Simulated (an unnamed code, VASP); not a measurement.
# Cross-check of W2N3 (Cm) between VASP and the unnamed code, part 2 of 2

Wanted: the spread between two codes on one cell, functional and k mesh. The cell is taken from a series of runs on this material, whose earlier steps may have relaxed, scaled, displaced or heated it; both programs get it as it stands.

VASP 6.6.1 and the unnamed code.

So far: Set-up; VASP: relaxation of cell and atoms, PBE.

## (3) the unnamed code: relaxation of cell and atoms, PBE

Level of this step: the unnamed code beside VASP: Kohn-Sham DFT, plane waves, PBE (unnamed code).

The unnamed code runs on its default PAW (the set named soft_2) files.

The same cell, functional, mesh and smearing now go to the unnamed code.

The input, input.yaml:

```yaml
crystal:
  lattice:
    - [2.5016805, -4.3058397, 0.0]
    - [2.5016805, 4.3058397, 0.0]
    - [-1.6846897, 0.0, 5.0804826]
  atoms:
    - { symbol: W, position: [0.00637629, 0.6693099, 0.0090724] }
    - { symbol: W, position: [0.3225142, 0.3225142, 0.98428515] }
    - { symbol: W, position: [0.6693099, 0.00637629, 0.0090724] }
    - { symbol: W, position: [0.508161, 0.508161, 0.52139123] }
    - { symbol: "N", position: [0.90618621, 0.90618621, 0.74986495] }
    - { symbol: "N", position: [0.25501403, 0.58801598, 0.74713123] }
    - { symbol: "N", position: [0.58801598, 0.25501403, 0.74713123] }
    - { symbol: "N", position: [0.41956254, 0.73587042, 0.25056135] }
    - { symbol: "N", position: [0.09632643, 0.09632643, 0.25292869] }
    - { symbol: "N", position: [0.73587042, 0.41956254, 0.25056135] }
basis:
  ecutwfc: 420
  xc_grid: 2
hamiltonian:
  xc: pbe
kpoints:
  mp_grid: { grid: [9, 9, 8] }
scf:
  occupations: { method: fermi_dirac, width: 0.05 }
  max_iter: 150
output:
  forces: true
  stress: true
relax:
  f_tol: 0.01
  max_steps: 60
  cell: {}
checkpoint:
  write: "../pbe.run"
  compress: false
  write_wavefunctions: false
  write_every: 100000
```

Command:

```
$ dft run input.yaml --threads 1 --pin off --max-ram 2355MiB --backend cpu --events-out ev --progress --plain --runs-dir out
```

Numbers of over 12 decimals in the logs are rounded to 6 here.

What it wrote:

```text
Engine: dft, x86_64-unknown-linux-gnu
Pseudopotentials: kind: paw
Pseudopotential: W, paw, valence charge 14, recommended cutoff 420 eV (normal), W.paw
Pseudopotential: N, paw, valence charge 5, recommended cutoff 420 eV (normal), N.paw
Functional definition: PBE
  parameter kappa = 0.804
  parameter beta = 0.066725
  exchange = pbe_x(kappa = kappa, mu = beta*pi^2/3)
  correlation = pbe_c(beta = beta)
Crystal: 10 atoms, lattice volume = 109.452 Å³
Basis set: ecut = 420 eV, 2129 PW (Γ), exchange–correlation on 72×72×72 points (8 copies of the dense FFT grid, shifted against one another)
Bands: 53, of which v1, the nominal top of the filled ones, is band 43 counted from 1 (42 counted from 0)
Symmetry: 2 space group operations
Space group: Cm (ITA 8), of the structure as read, at distance tolerance 4.8e-5 Å
k-points: 185 of 648 (time reversal used)
Non-local potential: W, projectors of the file, l = 0: 3, l = 1: 2, l = 2: 2, l = 3: 1
Non-local potential: N, projectors of the file, l = 0: 2, l = 1: 2, l = 2: 1
PAW form: soft (Blöchl's): semilocal exchange-correlation on the pseudo side does not see the compensation charge
PAW one-centre angular grid: W, 590 points (default); XC on 64 Gauss nodes
PAW one-centre angular grid: N, 110 points (default); XC on 64 Gauss nodes
Initial density: superposition of atomic densities (neutral atoms: chi_scale 0, normalization atom), corrected by the library's trained network
Initial wavefunctions: pseudopotential atomic-orbital guess
Functional: x = pbe(κ = 0.804, μ = 0.219515), c = pbe(β = 0.066725)
SCF iter   1: F=—  HF=-43847.849870 eV  |F-HF|=—  |Δ(HF+E_count)|=         —  Δρ=1.66e-2  dr2=6.33e-1  ethr=1.77e-3  ⟨swp⟩=7.0  Hψ=39826  notcnv=0  defer=9
preconditioner: auto → Kerker (q_TF=auto, 2.621 Å⁻¹)  [metal: Δε(μ)=0.098 eV  Ē_g=9.655 eV  σ=0.050 eV  W_gap=0.45  n_scr=32 (ndim 8)  ℏωp=26.1 eV  f_vac=0.026  D(μ)=0.14/eV (n_scr^D=0)]
SCF iter   2: F=—  HF=-43847.766879 eV  |F-HF|=—  |Δ(HF+E_count)|=   8.30e-2  Δρ=6.50e-3  dr2=6.50e-2  ethr=7.36e-4  ⟨swp⟩=2.0  Hψ=12734  notcnv=0  defer=335
SCF iter   3: F=—  HF=-43847.763406 eV  |F-HF|=—  |Δ(HF+E_count)|=   3.47e-3  Δρ=2.40e-3  dr2=6.42e-3  ethr=7.56e-5  ⟨swp⟩=2.0  Hψ=14092  notcnv=0  defer=335
SCF iter   4: F=—  HF=-43847.763332 eV  |F-HF|=—  |Δ(HF+E_count)|=   7.40e-5  Δρ=1.29e-3  dr2=2.65e-3  ethr=7.47e-6  ⟨swp⟩=2.0  Hψ=17427  notcnv=0  defer=335
SCF iter   5: F=—  HF=-43847.762868 eV  |F-HF|=—  |Δ(HF+E_count)|=   4.63e-4  Δρ=3.39e-4  dr2=3.16e-4  ethr=3.08e-6  ⟨swp⟩=2.0  Hψ=13500  notcnv=0  defer=335
SCF iter   6: F=—  HF=-43847.762843 eV  |F-HF|=—  |Δ(HF+E_count)|=   2.49e-5  Δρ=2.03e-4  dr2=9.18e-5  ethr=3.67e-7  ⟨swp⟩=2.0  Hψ=13381  notcnv=0  defer=335
SCF iter   7: F=—  HF=-43847.762919 eV  |F-HF|=—  |Δ(HF+E_count)|=   7.58e-5  Δρ=4.89e-5  dr2=5.52e-6  ethr=1.07e-7  ⟨swp⟩=2.0  Hψ=13287  notcnv=0  defer=335
SCF iter   8: F=—  HF=-43847.762921 eV  |F-HF|=—  |Δ(HF+E_count)|=   1.84e-6  Δρ=2.89e-5  dr2=2.18e-6  ethr=6.41e-9  ⟨swp⟩=2.0  Hψ=14518  notcnv=0  defer=335
SCF iter   9: F=-43847.762921 eV  HF=-43847.762921 eV  |F-HF|=3.07e-8  |Δ(HF+E_count)|=   1.33e-7  Δρ=7.63e-6  dr2=8.84e-8  ethr=1.16e-10  ⟨swp⟩=4.2  Hψ=44038  notcnv=0
SCF 1 converged in 9 iterations: F = -43847.762921 eV  dr2 = 8.84e-8
  greatest PAW one-centre occupation: 1.000 electrons in one spin orbital (limit 2), on the W atom at site 3 (counted from 0), in its partial waves of l = 0
relax step   1: F+E_penalty+E_count = -43847.76292120 eV  Δ(F+E_penalty+E_count) = +0.000e0 eV  max|allowed force component| = 1.864e-1 eV/Å  Δτ_max = 0.0000 Å  P = +3.115 GPa  Ω = 109.452 Å³  (9 SCF iters, dr2 threshold 1.00e-7 eV, accepted)
[...]
relax step   6: F+E_penalty+E_count = -43847.77171420 eV  Δ(F+E_penalty+E_count) = -6.945e-5 eV  max|allowed force component| = 1.625e-3 eV/Å  Δτ_max = 0.0007 Å  P = -0.001 GPa  Ω = 110.476 Å³  energy of the carried Pulay correction = -3.465e-3 eV  (5 SCF iters, dr2 threshold 2.76e-8 eV, accepted)
[...]
relax step   7: F+E_penalty+E_count = -43847.77537389 eV  Δ(F+E_penalty+E_count) = -3.660e-3 eV  max|allowed force component| = 1.490e-3 eV/Å  Δτ_max = 0.0000 Å  P = +0.047 GPa  Ω = 110.476 Å³  stress off target by 6.07e-2 GPa  SCF on the basis re-selected at this cell (its energy is not comparable with the rows above)  (6 SCF iters)
[...]
relax step   8: F+E_penalty+E_count = -43847.77530990 eV  Δ(F+E_penalty+E_count) = +6.399e-5 eV  max|allowed force component| = 9.545e-4 eV/Å  Δτ_max = 0.0002 Å  P = +0.001 GPa  Ω = 110.496 Å³  energy of the carried Pulay correction = -6.759e-5 eV  (4 SCF iters, dr2 threshold 9.21e-9 eV, accepted)
[...]
relax step   9: F+E_penalty+E_count = -43847.77537570 eV  Δ(F+E_penalty+E_count) = -6.580e-5 eV  max|allowed force component| = 9.604e-4 eV/Å  Δτ_max = 0.0000 Å  P = +0.002 GPa  Ω = 110.496 Å³  stress off target by 2.95e-3 GPa  SCF on the basis re-selected at this cell (its energy is not comparable with the rows above)  (6 SCF iters)
basis re-selected at this cell: Δ(F+E_penalty+E_count) = -6.580e-5 eV, ΔP = +0.000 GPa vs the last step (what re-selecting the basis moved, of the pressure what is left beyond the Pulay correction that the steps carried, after the strain that the cell walked since its last selection, with what the two solves' SCF thresholds leave and, on support functions, any second-order correction that the steps lacked; it is no m [...]
SCF converged after 6 iterations
Free energy (F): -43847.775376 eV
Harris-Foulkes:  -43847.775376 eV  (|F-HF|=0.00e0)
Internal energy: -43847.772970 eV  (E = F + TS)
E sigma→0 (E₀):  -43847.774173 eV
Entropy (-TS):   -0.002405 eV (-0.241 meV/atom)
Fermi energy:    16.545438 eV
--- Per-component energies (eV) ---
  E_band       = -515.225661
  E_kinetic    = 2583.987334
  E_local      = -4882.476741  (includes V_loc(G=0)·N_el)
  E_nonlocal   = 268.716944
  E_hartree    = 1769.556502
  E_xc         = -1428.802460
  E_vxc        = -1413.997271  (∫ρ·V_xc dr)
  E_paw        = -35010.042679  (= ΣΔE_a)
  E_vpaw       = -610.569350  (= ΣTr[D̂ρ^β])
  E_aug_tail   = 0.000404  (compensation charges beyond the density's cutoff)
  E_ewald      = -7148.712275
  E_smearing   = -0.002405  (= −TS)
  E_closure    = 0.000000  (closes the sum)
  Σ components = -43847.775376   (vs F -43847.775376, Δ=0.00e0)
--- Forces (eV/Å), atoms counted from 1 ---
  atom   1  W     -0.00007660    -0.00019661    -0.00029789
  atom   2  W     -0.00013667    -0.00000000    -0.00020004
  atom   3  W     -0.00007660     0.00019661    -0.00029789
  atom   4  W      0.00096036     0.00000000     0.00000307
  atom   5  N     -0.00003930     0.00000000    -0.00009526
  atom   6  N      0.00000803    -0.00014498     0.00015877
  atom   7  N      0.00000803     0.00014498     0.00015877
  atom   8  N     -0.00015868    -0.00024553     0.00032040
  atom   9  N     -0.00033019    -0.00000000    -0.00007159
  atom  10  N     -0.00015868     0.00024553     0.00032040
  max |Σ_I F_I| component: 1.27e-6 eV/Å
--- Stress (GPa, compression-positive) ---
        0.001170       0.000000       0.000685
        0.000000       0.001397      -0.000000
        0.000685      -0.000000       0.002685
  P = ⅓ Tr σ = 0.0018 GPa (0.018 kbar)
--- Relaxed structure (7 steps of the walk, 7 accepted, 2 SCFs on fresh bases) ---
  F+E_penalty+E_count = -43847.77537570 eV   max|allowed force component| = 9.604e-4 eV/Å   (the final SCF, on the basis selected at the relaxed cell)
  cell:  # Å, volume = 110.4958 Å³
    - [2.510585, -4.320894, 0.000397083]
    - [2.510585, 4.320894, 0.000397083]
    - [-1.689880, 0.0, 5.092659]
  atoms:
    - { symbol: W, position: [0.00608876, 0.669200, 0.00858336] }
    - { symbol: W, position: [0.322842, 0.322842, 0.984066] }
    - { symbol: W, position: [0.669200, 0.00608876, 0.00858336] }
    - { symbol: W, position: [0.508514, 0.508514, 0.522864] }
    - { symbol: N, position: [0.907119, 0.907119, 0.750250] }
    - { symbol: N, position: [0.254163, 0.588379, 0.747740] }
    - { symbol: N, position: [0.588379, 0.254163, 0.747740] }
    - { symbol: N, position: [0.419344, 0.735196, 0.249981] }
    - { symbol: N, position: [0.096490, 0.096490, 0.252212] }
    - { symbol: N, position: [0.735196, 0.419344, 0.249981] }
```

Wall time 7.8 min (1 thread of Intel Xeon Platinum 8488C (Sapphire Rapids), shared host); peak memory 0.97 GiB.

The column dr2 measures how far the density is from self-consistency, as an energy; F and HF (Harris–Foulkes) agree once it is small.

## (4) Comparison

Known differences besides the potentials themselves: the data sets hold 86 valence electrons in the unnamed code (on its default PAW (the set named soft_2) files) and 54 in VASP; the cutoff is 420 eV in the unnamed code and 600 eV in VASP; the unnamed code adds a Pulay correction to the stress that steers its cell, VASP none. Total energies have different zeros and are not compared.

The two programs side by side:

```tsv
quantity	unnamed code	VASP	difference
volume (Å³)	110.50	110.34	+0.14 %
edge a after relaxation, in the typed setting (Å)	4.997	4.996	+0.02 %
edge c after relaxation, in the typed setting (Å)	5.366	5.361	+0.09 %
```

## (5) Summary of results

* difference in volume (relaxation of cell and atoms, PBE): 0.14 %

In words: The difference in volume is 0.14 % (relaxation of cell and atoms, PBE), within the 1.2 % picked in this series as the mark of a large difference, as far as the stopping tolerances let one tell. The data sets hold unlike numbers of valence electrons (86 in the unnamed code and 54 in VASP), so part of the differences may come from the potentials. How closely two codes agree says nothing of how well the functional describes the real material.

[Lines on the potential files, build, host, timing and source positions are cut from VASP's logs without a mark.]

[Logs are printed without paths, hosts, clocks, repeated set-up lines and the standing remarks that a program may print on its own settings, such as how far it seeks lower states.]

[Hosts, paths, dates, database ids (printed as entryN), source tags and the programs' standing remarks are cut or masked in the printed files.]

[VASP runs that did not converge can be left out without a line of their own.]
